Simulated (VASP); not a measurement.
# Lu3Al (Pm-3m) in VASP: single point with PBEsol

Aim: the single point of Lu3Al with PBEsol.

All numbers are computed with VASP 6.6.1; they aren't measurements. Logs are shortened: lines on timing, memory, paths and dates and some standing lists are left out, and cuts for length are marked.

### 1 The cell of the first run

Symmetry: Pm-3m, No. 221, cubic system. Conventional cell: a = 4.566 Å, b = 4.566 Å, c = 4.566 Å, α = 90.00°, β = 90.00°, γ = 90.00°. Lu (site symmetry 4/mmm) has 8 Lu at 3.23 Å and 4 Al at 3.23 Å within 4.2 Å. Al (site symmetry m-3m) has 12 Lu at 3.23 Å within 4.2 Å.

### 2 Single point, PBEsol

File INCAR:

```
PREC = Accurate ; ENCUT = 520
EDIFF = 1E-6 ; ISMEAR = -1
SIGMA = 0.1 ; LREAL = False
LASPH = True ; NELM = 60
ALGO = Normal ; ISIF = 2
LWAVE = False ; LCHARG = False
GGA = PS ; NBANDS = 47
```

File KPOINTS:

```
regular mesh
0
Gamma
  10 10 10
```

File POSCAR:

```
Lu3Al
1.0
    4.5661249028      0.0000000000      0.0000000000
    0.0000000000      4.5661249028      0.0000000000
    0.0000000000      0.0000000000      4.5661249028
Lu Al
3 1
Direct
    0.0000000000      0.5000000000      0.5000000000
    0.5000000000      0.0000000000      0.5000000000
    0.5000000000      0.5000000000      0.0000000000
    0.0000000000      0.0000000000      0.0000000000
```

Potentials or basis: VASP PAW PBE potentials, release 64 (Lu, Al).

Started as:

```sh
$ cat potpaw_PBE.64/Lu/POTCAR potpaw_PBE.64/Al/POTCAR > POTCAR
$ mpirun -np 1 vasp_std > vasp.out
```

OUTCAR:

```text
PREC = Accurate
   ENCUT = 520
   EDIFF = 1E-6
   ISMEAR = -1
   LREAL = False
   LASPH = True
   NELM = 60
   ISIF = 2
   GGA = PS

 ion  position               nearest neighbor table
   1  0.000  0.500  0.500-   2 3.23   3 3.23   4 3.23   3 3.23   4 3.23   2 3.23   4 3.23   4 3.23
                             2 3.23   3 3.23   3 3.23   2 3.23
   2  0.500  0.000  0.500-   1 3.23   3 3.23   4 3.23   3 3.23   4 3.23   1 3.23   3 3.23   3 3.23
                             1 3.23   4 3.23   4 3.23   1 3.23
   3  0.500  0.500  0.000-   1 3.23   2 3.23   4 3.23   1 3.23   2 3.23   2 3.23   4 3.23   2 3.23
                             1 3.23   4 3.23   1 3.23   4 3.23
   4  0.000  0.000  0.000-   1 3.23   2 3.23   3 3.23   1 3.23   2 3.23   1 3.23   3 3.23   1 3.23
                             2 3.23   3 3.23   2 3.23   3 3.23

  LATTYP: Found a simple cubic cell.
 ALAT       =     4.5661249028

  Lattice vectors:

 A1 = (   4.5661249028,   0.0000000000,   0.0000000000)
 A2 = (   0.0000000000,   4.5661249028,   0.0000000000)
 A3 = (   0.0000000000,   0.0000000000,   4.5661249028)

Analysis of symmetry for initial positions (statically):
=====================================================================
 Subroutine PRICEL returns:
 Original cell was already a primitive cell.

 Routine SETGRP: Setting up the symmetry group for a
 simple cubic supercell.

 Subroutine GETGRP returns: Found 48 space group operations
 (whereof 48 operations were pure point group operations)
 out of a pool of 48 trial point group operations.

The static configuration has the point symmetry O_h .

Analysis of symmetry for dynamics (positions and initial velocities):
=====================================================================
 Subroutine PRICEL returns:
 Original cell was already a primitive cell.

 Routine SETGRP: Setting up the symmetry group for a
 simple cubic supercell.

 Subroutine GETGRP returns: Found 48 space group operations
 (whereof 48 operations were pure point group operations)
 out of a pool of 48 trial point group operations.

The dynamic configuration has the point symmetry O_h .

 Subroutine INISYM returns: Found 48 space group operations
 (whereof 48 operations are pure point group operations),
 and found     1 'primitive' translations

----------------------------------------------------------------------------------------

                                     Primitive cell

  volume of cell :      95.2014

  direct lattice vectors                    reciprocal lattice vectors
     4.566124903  0.000000000  0.000000000     0.219004084  0.000000000  0.000000000
     0.000000000  4.566124903  0.000000000     0.000000000  0.219004084  0.000000000
     0.000000000  0.000000000  4.566124903     0.000000000  0.000000000  0.219004084

  length of vectors
     4.566124903  4.566124903  4.566124903     0.219004084  0.219004084  0.219004084

  position of ions in fractional coordinates (direct lattice)
     0.000000000  0.500000000  0.500000000
     0.500000000  0.000000000  0.500000000
     0.500000000  0.500000000  0.000000000
     0.000000000  0.000000000  0.000000000

  ion indices of the primitive-cell ions
   primitive index   ion index
                 1           1
                 2           2
                 3           3
                 4           4

----------------------------------------------------------------------------------------

 KPOINTS: regular mesh

Automatic generation of k-mesh.
 Grid dimensions read from file:
 generate k-points for:   10   10   10

 Generating k-lattice:

  Cartesian coordinates                     Fractional coordinates (reciprocal lattice)
     0.021900408  0.000000000  0.000000000     0.100000000  0.000000000  0.000000000
     0.000000000  0.021900408  0.000000000     0.000000000  0.100000000  0.000000000
     0.000000000  0.000000000  0.021900408     0.000000000  0.000000000  0.100000000

  Length of vectors
     0.021900408  0.021900408  0.021900408

  Shift w.r.t. Gamma in fractional coordinates (k-lattice)
     0.000000000  0.000000000  0.000000000

 Subroutine IBZKPT returns following result:
 ===========================================

 Found     56 irreducible k-points:

 Following reciprocal coordinates:
            Coordinates               Weight
  0.000000  0.000000  0.000000      1.000000
  0.100000  0.000000  0.000000      6.000000
  0.200000  0.000000  0.000000      6.000000
  0.300000  0.000000  0.000000      6.000000
  0.400000  0.000000  0.000000      6.000000
  0.500000  0.000000  0.000000      3.000000
[... 16 lines left out ...]
  0.200000  0.100000  0.100000     24.000000
  0.300000  0.100000  0.100000     24.000000
 [... further k-points ...]
   k-points           NKPTS =     56   k-points in BZ     NKDIM =     56   number of bands    NBANDS=     47
   number of dos      NEDOS =    301   number of ions     NIONS =      4
   total plane-waves  NPLWV =  46656
   dimension x,y,z NGX =    36 NGY =   36 NGZ =   36
   dimension x,y,z NGXF=    72 NGYF=   72 NGZF=   72
   ions per type =               3   1
   NGX,Y,Z   is equivalent  to a cutoff of  13.11, 13.11, 13.11 a.u.
   NGXF,Y,Z  is equivalent  to a cutoff of  26.21, 26.21, 26.21 a.u.
 SYSTEM =  unknown system
   PREC   = accura    normal or accurate (medium, high low for compatibility)
   ISTART =      0    job   : 0-new  1-cont  2-samecut
   ICHARG =      2    charge: 1-file 2-atom 10-const
   ISPIN  =      1    spin polarized calculation?
   LNONCOLLINEAR =      F non collinear calculations
   LSORBIT =      F    spin-orbit coupling
   LASPH  =      T    aspherical Exc in radial PAW
   ENCUT  =  520.0 eV  38.22 Ry    6.18 a.u.   8.49  8.49  8.49*2*pi/ulx,y,z
   NELM   =     60;   NELMIN=  2; NELMDL= -5     # of ELM steps
   EDIFF  = 0.1E-05   stopping-criterion for ELM
   LREAL  =      F    real-space projection
   EDIFFG = 0.1E-04   stopping-criterion for IOM
   NSW    =      0    number of steps for IOM
   IBRION =     -1    ionic relax: 0-MD 1-quasi-New 2-CG
   NFREE  =      0    steps in history (QN), initial steepest desc. (CG)
   ISIF   =      2    stress and relaxation
   ISYM   =      2    0-nonsym 1-usesym 2-fastsym
   POTIM  = 0.5000    time-step for ionic-motion
   TEBEG  =    0.0;   TEEND  =   0.0 temperature during run
   PSTRESS=    0.0 pullay stress
   NELECT =      78.0000    total number of electrons
   NUPDOWN=      -1.0000    fix difference up-down
   EMIN   =  10.00;   EMAX   =-10.00  energy-range for DOS
   EFERMI =   0.00;   METHOD = LEGACY
   ISMEAR =    -1;   SIGMA  =   0.10  broadening in eV -4-tet -1-fermi 0-gaus
   EFERMI_NEDOS =   21; number of points for ismear=-14 and -15
   IALGO  =     38    algorithm
   IMIX   =      4    mixing-type and parameters
     AMIX     =   0.40;   BMIX     =  1.00
     AMIX_MAG =   1.60;   BMIX_MAG =  1.00
  volume/ion in A,a.u.               =      23.80       160.61
  Fermi-wavevector in a.u.,A,eV,Ry     =   1.531882  2.894837 31.928271  2.346662
  Thomas-Fermi vector in A             =   2.639165
   LORBIT       =      0    0 simple, 1 ext, 2 COOP (PROOUT), +10 PAW based schemes
   GGA     = PS    functional components
   LHFCALC =     F    Hartree Fock is set to
   AEXX    =    0.0000 exact exchange contribution
   IVDW    =     0    specifies the selected vdW correction
   LEPSILON=     F    determine dielectric tensor
   LRPA    =     F    only Hartree local field effects (RPA)
 non-spin polarized calculation
  energy-cutoff  :      520.00
  volume of cell :       95.20
 maximum number of plane-waves:      2582
 NGX is ok and might be reduce to    36
   NGX = 17   NGY = 17   NGZ = 17

 number of electron      78.0000031 magnetization

 Free energy of the ion-electron system (eV)
  ---------------------------------------------------
  ext. energy  EPLUGINS =         0.00000000
  ---------------------------------------------------
  free energy    TOTEN  =       -19.82464567 eV

  energy without entropy =      -19.70579694  energy(sigma->0) =      -19.76522131

 E-fermi :   3.3012     XC(G=0): -11.1179

 val. band max:        3.2913641492   @ k =   0.4000   0.4000   0.1000
 cond. band min:       3.3082971089   @ k =   0.5000   0.3000   0.1000
 fundamental gap:      0.0169329597
 Fermi energy:         3.3012418096

 k-point     1 :       0.0000    0.0000    0.0000
  band No.  band energies     occupation
      1     -52.7210      2.00000
      2     -52.6477      2.00000
      3     -52.6477      2.00000
      4     -23.7068      2.00000
      5     -23.7068      2.00000
      6     -23.7068      2.00000
[... 39 lines left out ...]
     46       7.0000      0.00000
     47       8.2346      0.00000

 k-point     2 :       0.1000    0.0000    0.0000
  band No.  band energies     occupation
      1     -52.7194      2.00000
      2     -52.6493      2.00000
      3     -52.6477      2.00000
      4     -23.6982      2.00000
      5     -23.6982      2.00000
      6     -23.6937      2.00000
[... 39 lines left out ...]
     46       7.1213      0.00000
     47       8.2964      0.00000

 k-point     3 :       0.2000    0.0000    0.0000
  band No.  band energies     occupation
      1     -52.7148      2.00000
      2     -52.6539      2.00000
      3     -52.6477      2.00000
      4     -23.6740      2.00000
      5     -23.6740      2.00000
      6     -23.6549      2.00000
[... 39 lines left out ...]
     46       7.3645      0.00000
     47       7.7668      0.00000

 k-point     4 :       0.3000    0.0000    0.0000
  band No.  band energies     occupation
      1     -52.7080      2.00000
      2     -52.6607      2.00000
      3     -52.6477      2.00000
      4     -23.6397      2.00000
      5     -23.6397      2.00000
      6     -23.5928      2.00000
[... 939 lines left out ...]
     46       7.1678      0.00000
     47       8.5484      0.00000

 k-point    23 :       0.2000    0.1000    0.1000
  band No.  band energies     occupation
      1     -52.7120      2.00000
      2     -52.6544      2.00000
      3     -52.6500      2.00000
      4     -23.7113      2.00000
      5     -23.6354      2.00000
      6     -23.6061      2.00000
[... 39 lines left out ...]
     46       7.3126      0.00000
     47       7.8897      0.00000

 k-point    24 :       0.3000    0.1000    0.1000
  band No.  band energies     occupation
      1     -52.7054      2.00000
      2     -52.6609      2.00000
      3     -52.6500      2.00000
      4     -23.6882      2.00000
      5     -23.6013      2.00000
      6     -23.5458      2.00000
[... 39 lines left out ...]
     46       7.1679      0.00000
     47       7.6659      0.00000

 [... further k-points ...]

------------------------ aborting loop because EDIFF is reached ----------------------------------------

  FORCE on cell =-STRESS in cart. coord.  units (eV):
  Direction    XX          YY          ZZ          XY          YZ          ZX
  --------------------------------------------------------------------------------------
  -------------------------------------------------------------------------------------
  Total        0.1416314      0.1416314      0.1416314      0.0000000      0.0000000      0.0000000
  in kB        2.3835645      2.3835645      2.3835645      0.0000000      0.0000000      0.0000000
  external PRESSURE =       2.3835645 kB  Pullay stress =       0.0000000 kB

 VOLUME and BASIS-vectors are now :
 -----------------------------------------------------------------------------
  energy-cutoff  :      520.00
  volume of cell :       95.20
      direct lattice vectors                 reciprocal lattice vectors
     4.566124903  0.000000000  0.000000000     0.219004084  0.000000000  0.000000000
     0.000000000  4.566124903  0.000000000     0.000000000  0.219004084  0.000000000
     0.000000000  0.000000000  4.566124903     0.000000000  0.000000000  0.219004084

 POSITION                                       TOTAL-FORCE (eV/Angst)
 -----------------------------------------------------------------------------------
      0.00000      2.28306      2.28306         0.000000      0.000000      0.000000
      2.28306      0.00000      2.28306         0.000000      0.000000      0.000000
      2.28306      2.28306      0.00000         0.000000      0.000000      0.000000
      0.00000      0.00000      0.00000         0.000000      0.000000      0.000000
 -----------------------------------------------------------------------------------
    total drift:                                0.000000      0.000000      0.000000

  FREE ENERGIE OF THE ION-ELECTRON SYSTEM (eV)
  ---------------------------------------------------
  free  energy   TOTEN  =       -19.8246456731 eV

  energy  without entropy=      -19.7057969402  energy(sigma->0) =      -19.76522131
```

It took 5.5 min on 1 thread of Intel Xeon 8259CL, shared host; peak memory 0.35 GiB.

Results:

| Quantity | Value |
| --- | --- |
| Free energy | -19.8246 eV |
| Pressure | 0.2 GPa |
| Band gap on the k mesh | zero (bands 39 and 40 overlap by 1.28 eV) |

Levels at points of the mesh, in eV from the Fermi level:
```csv
k point,band 37,band 38,band 39,band 40,band 41,band 42
"(0.00, 0.00, 0.00)",-1.40,-0.52,-0.52,-0.52,0.84,0.84
"(0.50, 0.00, 0.00)",-0.82,-0.82,0.17,0.38,1.38,1.38
"(0.50, 0.50, 0.00)",-1.74,-1.10,0.49,0.57,0.57,1.65
"(0.50, 0.50, 0.50)",-2.27,-0.79,-0.79,-0.79,1.03,2.18
```

Caveat: the PAW data sets were made with another functional, which shifts forces and pressure a little; spin-orbit coupling is left out, which moves the levels of the heavy elements.
